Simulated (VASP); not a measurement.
# GaSb: G0W0 on PBE, by spin-orbit coupling

GaSb, F-43m (no. 216), 2 atoms in the cell.

| Spin-orbit coupling | Static dielectric constant, RPA | Mean Z within 1 eV of the Fermi level | Time (s) |
|---|---|---|---|
| no | 2323.3 | 0.80 | 26 |
| yes | 161.2 | 0.77 | 165 |

Limits: the starting point has no gap, which spoils the screening, so the quasiparticle levels aren't sound; row 1: spin-orbit coupling is left out, which changes the gap somewhat with Sb.

## Input of the first row

INCAR.step1:
```
SYSTEM = GaSb
  PREC = Accurate
  ENCUT = 500
  ISMEAR = 0
  SIGMA = 0.05
  LASPH = .TRUE.
  LREAL = .FALSE.
  GGA = PE
  ALGO = Normal
  EDIFF = 1E-8
  NELM = 150
  LWAVE = .TRUE.
  LCHARG = .FALSE.
  KPAR = 4
```

INCAR.step2, as INCAR.step1 but for:
```
- ALGO = Normal
- NELM = 150
+ ALGO = Exact
+ NELM = 1
+ ISTART = 1
+ NBANDS = 168
+ LOPTICS = .TRUE.
```

INCAR.step3:
```
SYSTEM = GaSb
  PREC = Accurate
  ENCUT = 500
  ISMEAR = 0
  SIGMA = 0.05
  LASPH = .TRUE.
  LREAL = .FALSE.
  GGA = PE
  ALGO = EVGW0
  NBANDS = 168
  NBANDSGW = 18
  ENCUTGW = 130
  NOMEGA = 48
  PRECFOCK = Fast
  ISTART = 1
  LWAVE = .FALSE.
  LCHARG = .FALSE.
  NELMGW = 1
  KPAR = 4
```

KPOINTS:
```
k-points
0
Gamma
  3 3 3
```

POSCAR:
```
GaSb
1.0
    0.0000000000      3.0590000000      3.0590000000
    3.0590000000      0.0000000000      3.0590000000
    3.0590000000      3.0590000000      0.0000000000
Sb Ga
1 1
Direct
    0.7500000000      0.7500000000      0.7500000000
    0.0000000000      0.0000000000      0.0000000000
```

Commands (each step's output is kept before the next begins):
```
cat potpaw_PBE.64/Sb_d_GW/POTCAR potpaw_PBE.64/Ga_d_GW/POTCAR > POTCAR
cp INCAR.step1 INCAR
mpirun -np 4 vasp_std > vasp.out
cp INCAR.step2 INCAR
mpirun -np 4 vasp_std > vasp.out
cp INCAR.step3 INCAR
mpirun -np 4 vasp_std > vasp.out
```

Changes of the last row against the first:
```
(step 1)
+ LSORBIT = True
+ GGA_COMPAT = False
+ MAGMOM = 0 0 0 0 0 0
(step 2)
- NBANDS = 168
+ LSORBIT = True
+ GGA_COMPAT = False
+ MAGMOM = 0 0 0 0 0 0
+ NBANDS = 336
(step 3)
- NBANDS = 168
- NBANDSGW = 18
+ LSORBIT = True
+ GGA_COMPAT = False
+ MAGMOM = 0 0 0 0 0 0
+ NBANDS = 336
+ NBANDSGW = 36
- vasp_std
+ vasp_ncl
```

VASP 6.6.1 took 26 s on 4 cores (Intel Xeon 6975P-C (Granite Rapids)), a shared host.
